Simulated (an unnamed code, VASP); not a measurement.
# Li2O in two plane-wave programs, part 2 of 2

Aim: how closely do two programs agree when they are given the same cell, functional and k mesh? The cell is taken from a series of VASP runs on this material, whose earlier steps may have relaxed, scaled or displaced it; both programs get it as it stands.

VASP 6.6.1 and the unnamed code.

So far. Step 4 (Side by side): The walks stopped with 0.01 GPa left in the unnamed code and 0.03 GPa in VASP; each walk ends within a tolerance, so the volume difference is uncertain by about these residues over the bulk modulus, most in soft cells.

## 5. VASP: relaxation of cell and atoms, LDA

Level of this step: LDA; plane waves and PAW (O, Li_sv) (VASP).

The relaxed volume is the usual yardstick between codes: its relative difference is about their pressure difference at one cell divided by the bulk modulus. The cell compared in this pair holds 22.55 Å³, against 23.97 Å³ for the pair before.

INCAR reads:

```
SYSTEM = Li2O
PREC = Accurate
ENCUT = 650
EDIFF = 1E-06
NELM = 100
ISMEAR = 0
SIGMA = 0.03
LREAL = .FALSE.
ALGO = Normal
GGA = CA
NBANDS = 12
LORBIT = 11
LWAVE = .FALSE.
LCHARG = .FALSE.
KPAR = 4
IBRION = 2
NSW = 50
ISIF = 3
EDIFFG = -0.006
```

POSCAR reads:

```
Li2O
1.0
    0.0000000000      2.2425136092      2.2425136092
    2.2425136092      0.0000000000      2.2425136092
    2.2425136092      2.2425136092      0.0000000000
O Li
1 2
Direct
    0.0000000000      0.0000000000      0.0000000000
    0.7500000000      0.7500000000      0.7500000000
    0.2500000000      0.2500000000      0.2500000000
```

KPOINTS reads:

```
Automatic mesh
0
Gamma
8 8 8
0 0 0
```

Potentials, in the order of the species: O and Li_sv (LDA family, release 64).

Started as:

```console
mpirun -np 4 vasp_std
```

Numbers of over 12 decimals in the logs are rounded to 6 here.

What it wrote:

```text
[banner, memory and clock lines left out]
running    4 mpi-ranks, on    1 nodes
[...]
LDA part: xc-table for (Slater(with rela. corr.)+CA(PZ))
 , standard interpolation
 POSCAR, INCAR and KPOINTS ok, starting setup
[...]
entering main loop
       N       E                     dE             d eps       ncg     rms          rms(c)
DAV:   1     0.487865379051E+02    0.48787E+02   -0.69386E+03   696   0.128E+03
DAV:   2    -0.119970972848E+02   -0.60784E+02   -0.57626E+02   832   0.255E+02
DAV:   3    -0.174730216107E+02   -0.54759E+01   -0.54291E+01  1284   0.567E+01
DAV:   4    -0.175073571084E+02   -0.34335E-01   -0.34330E-01   804   0.634E+00
[...]
DAV:  10    -0.157544696223E+02   -0.97312E-04   -0.27631E-04   828   0.153E-01    0.371E-02
DAV:  11    -0.157544523097E+02    0.17313E-04   -0.26615E-05   780   0.610E-02    0.820E-03
DAV:  12    -0.157544520353E+02    0.27441E-06   -0.29327E-06   792   0.194E-02
   1 F= -.15754452E+02 E0= -.15754452E+02  d E =-.157545E+02
[...]
reached required accuracy - stopping structural energy minimisation
```

Parts of OUTCAR (step 5):

```text
  Total        0.0017353      0.0017353      0.0017353      0.0000000      0.0000000     -0.0000000
  in kB        0.1232646      0.1232646      0.1232646      0.0000000      0.0000000     -0.0000000
  external PRESSURE =       0.1232646 kB  Pullay stress =       0.0000000 kB

 POSITION                                       TOTAL-FORCE (eV/Angst)
 -----------------------------------------------------------------------------------
      0.00000      0.00000      0.00000        -0.000000      0.000000      0.000000
      3.36377      3.36377      3.36377        -0.000000     -0.000000     -0.000000
      1.12126      1.12126      1.12126         0.000000      0.000000      0.000000
 -----------------------------------------------------------------------------------
    total drift:                                0.000000      0.000000      0.000000

  FREE ENERGIE OF THE ION-ELECTRON SYSTEM (eV)
  ---------------------------------------------------
  free  energy   TOTEN  =       -15.7544520353 eV

  energy  without entropy=      -15.7544520353  energy(sigma->0) =      -15.75445204

[... 2 parts as in an earlier step ...]

[... 2 further parts left out ...]
[key lines of the parts left out:]
E-fermi :   1.8083
```

## 6. The unnamed code: relaxation of cell and atoms, LDA

The same cell, functional (in two slightly different forms), mesh and smearing now go to the unnamed code, which takes its cutoff from its data sets.

The cell is taken from a series of VASP runs on this material, whose earlier steps may have relaxed, scaled or displaced it; both programs get it as it stands.

input.yaml reads:

```yaml
crystal:
  lattice:
    - [0.0, 2.2425136092, 2.2425136092]
    - [2.2425136092, 0.0, 2.2425136092]
    - [2.2425136092, 2.2425136092, 0.0]
  atoms:
    - { symbol: O, position: [0.0, 0.0, 0.0] }
    - { symbol: Li, position: [0.75, 0.75, 0.75] }
    - { symbol: Li, position: [0.25, 0.25, 0.25] }
hamiltonian:
  xc: lda
  pseudopotentials: { kind: paw }
kpoints:
  mp_grid: { grid: [8, 8, 8] }
scf:
  occupations: { method: gaussian, width: 0.03 }
relax:
  f_tol: 0.01
  max_steps: 60
  cell: { stress_tol: 0.05 }
output:
  forces: true
  stress: true
  write_density: true
  write_potential: true
  elf: true
  volumetric_format: npy
```

Started as:

```console
dft run input.yaml --threads 4 --pin off --max-ram 9216MiB --backend cpu --events-out ev --progress --plain --runs-dir out
```

What it wrote:

```text
[...]
Crystal: 3 atoms, lattice volume = 22.555 Å³
Basis set: ecut = 420 eV, 459 PW (Γ)
Bands: 10, of which v1, the nominal top of the filled ones, is band 6 counted from 1 (5 counted from 0)
Symmetry: 48 space group operations
[...]
k-points: 29 of 512
[...]
--- Band table (eV; the first three rows and the last of 29) ---
[...]
--- Relaxed structure (3 steps of the walk, 3 accepted, 1 SCFs on fresh bases) ---
[...]
cell:  # Å, volume = 22.6756 Å³
    - [0, 2.246517, 2.246517]
    - [2.246517, 0, 2.246517]
    - [2.246517, 2.246517, 0]
  atoms:
    - { symbol: O, position: [0, 0, 0] }
    - { symbol: Li, position: [0.750000, 0.750000, 0.750000] }
    - { symbol: Li, position: [0.25, 0.25, 0.25] }
[key lines of the parts left out:]
SCF converged after 8 iterations
Free energy (F): -961.920944 eV
Fermi energy:    5.628049 eV
P = ⅓ Tr σ = 0.0434 GPa (0.434 kbar)
```

Elapsed: 0.96 s, on 4 threads of Arm Neoverse V1, shared host; peak memory 0.3 GiB; 2.6 s of CPU time.

## 7. Differences

What differs besides the data sets and the points named for the pairs above, as far as they apply: the two LDA forms differ slightly; VASP's log shows a relativistic correction to its local exchange, the unnamed code's none. Total energies have different zeros and are not compared.

Compared:

```csv
quantity,unnamed code,VASP,difference
volume (Å³),22.68,22.55,+0.54 %
"edge a after relaxation, in the typed setting (Å)",3.177,3.171,+0.18 %
```

The walks stopped with 0.04 GPa left in the unnamed code and 0.01 GPa in VASP; each walk ends within a tolerance, so the volume difference is uncertain by about these residues over the bulk modulus, most in soft cells.

## 8. Summary of results

```yaml
difference_in_volume_relaxation_of_cell_and_atoms_pbesol: 0.19 %
difference_in_volume_relaxation_of_cell_and_atoms_lda: 0.54 %
```

In words: The difference in volume is 0.54 % (relaxation of cell and atoms, LDA), within the 1.2 % picked in this series as the mark of a large difference, as far as the stopping tolerances let one tell. How closely two codes agree says nothing of how well the functional describes the real material.

[Lines on the potential files, build, host, timing and source positions are cut from VASP's logs without a mark.]

[Logs are printed without paths, hosts, clocks, repeated set-up lines and the standing remarks that a program may print on its own settings, such as how far it seeks lower states.]

[Hosts, paths, dates, database ids (printed as entryN), source tags and the programs' standing remarks are cut or masked in the printed files.]
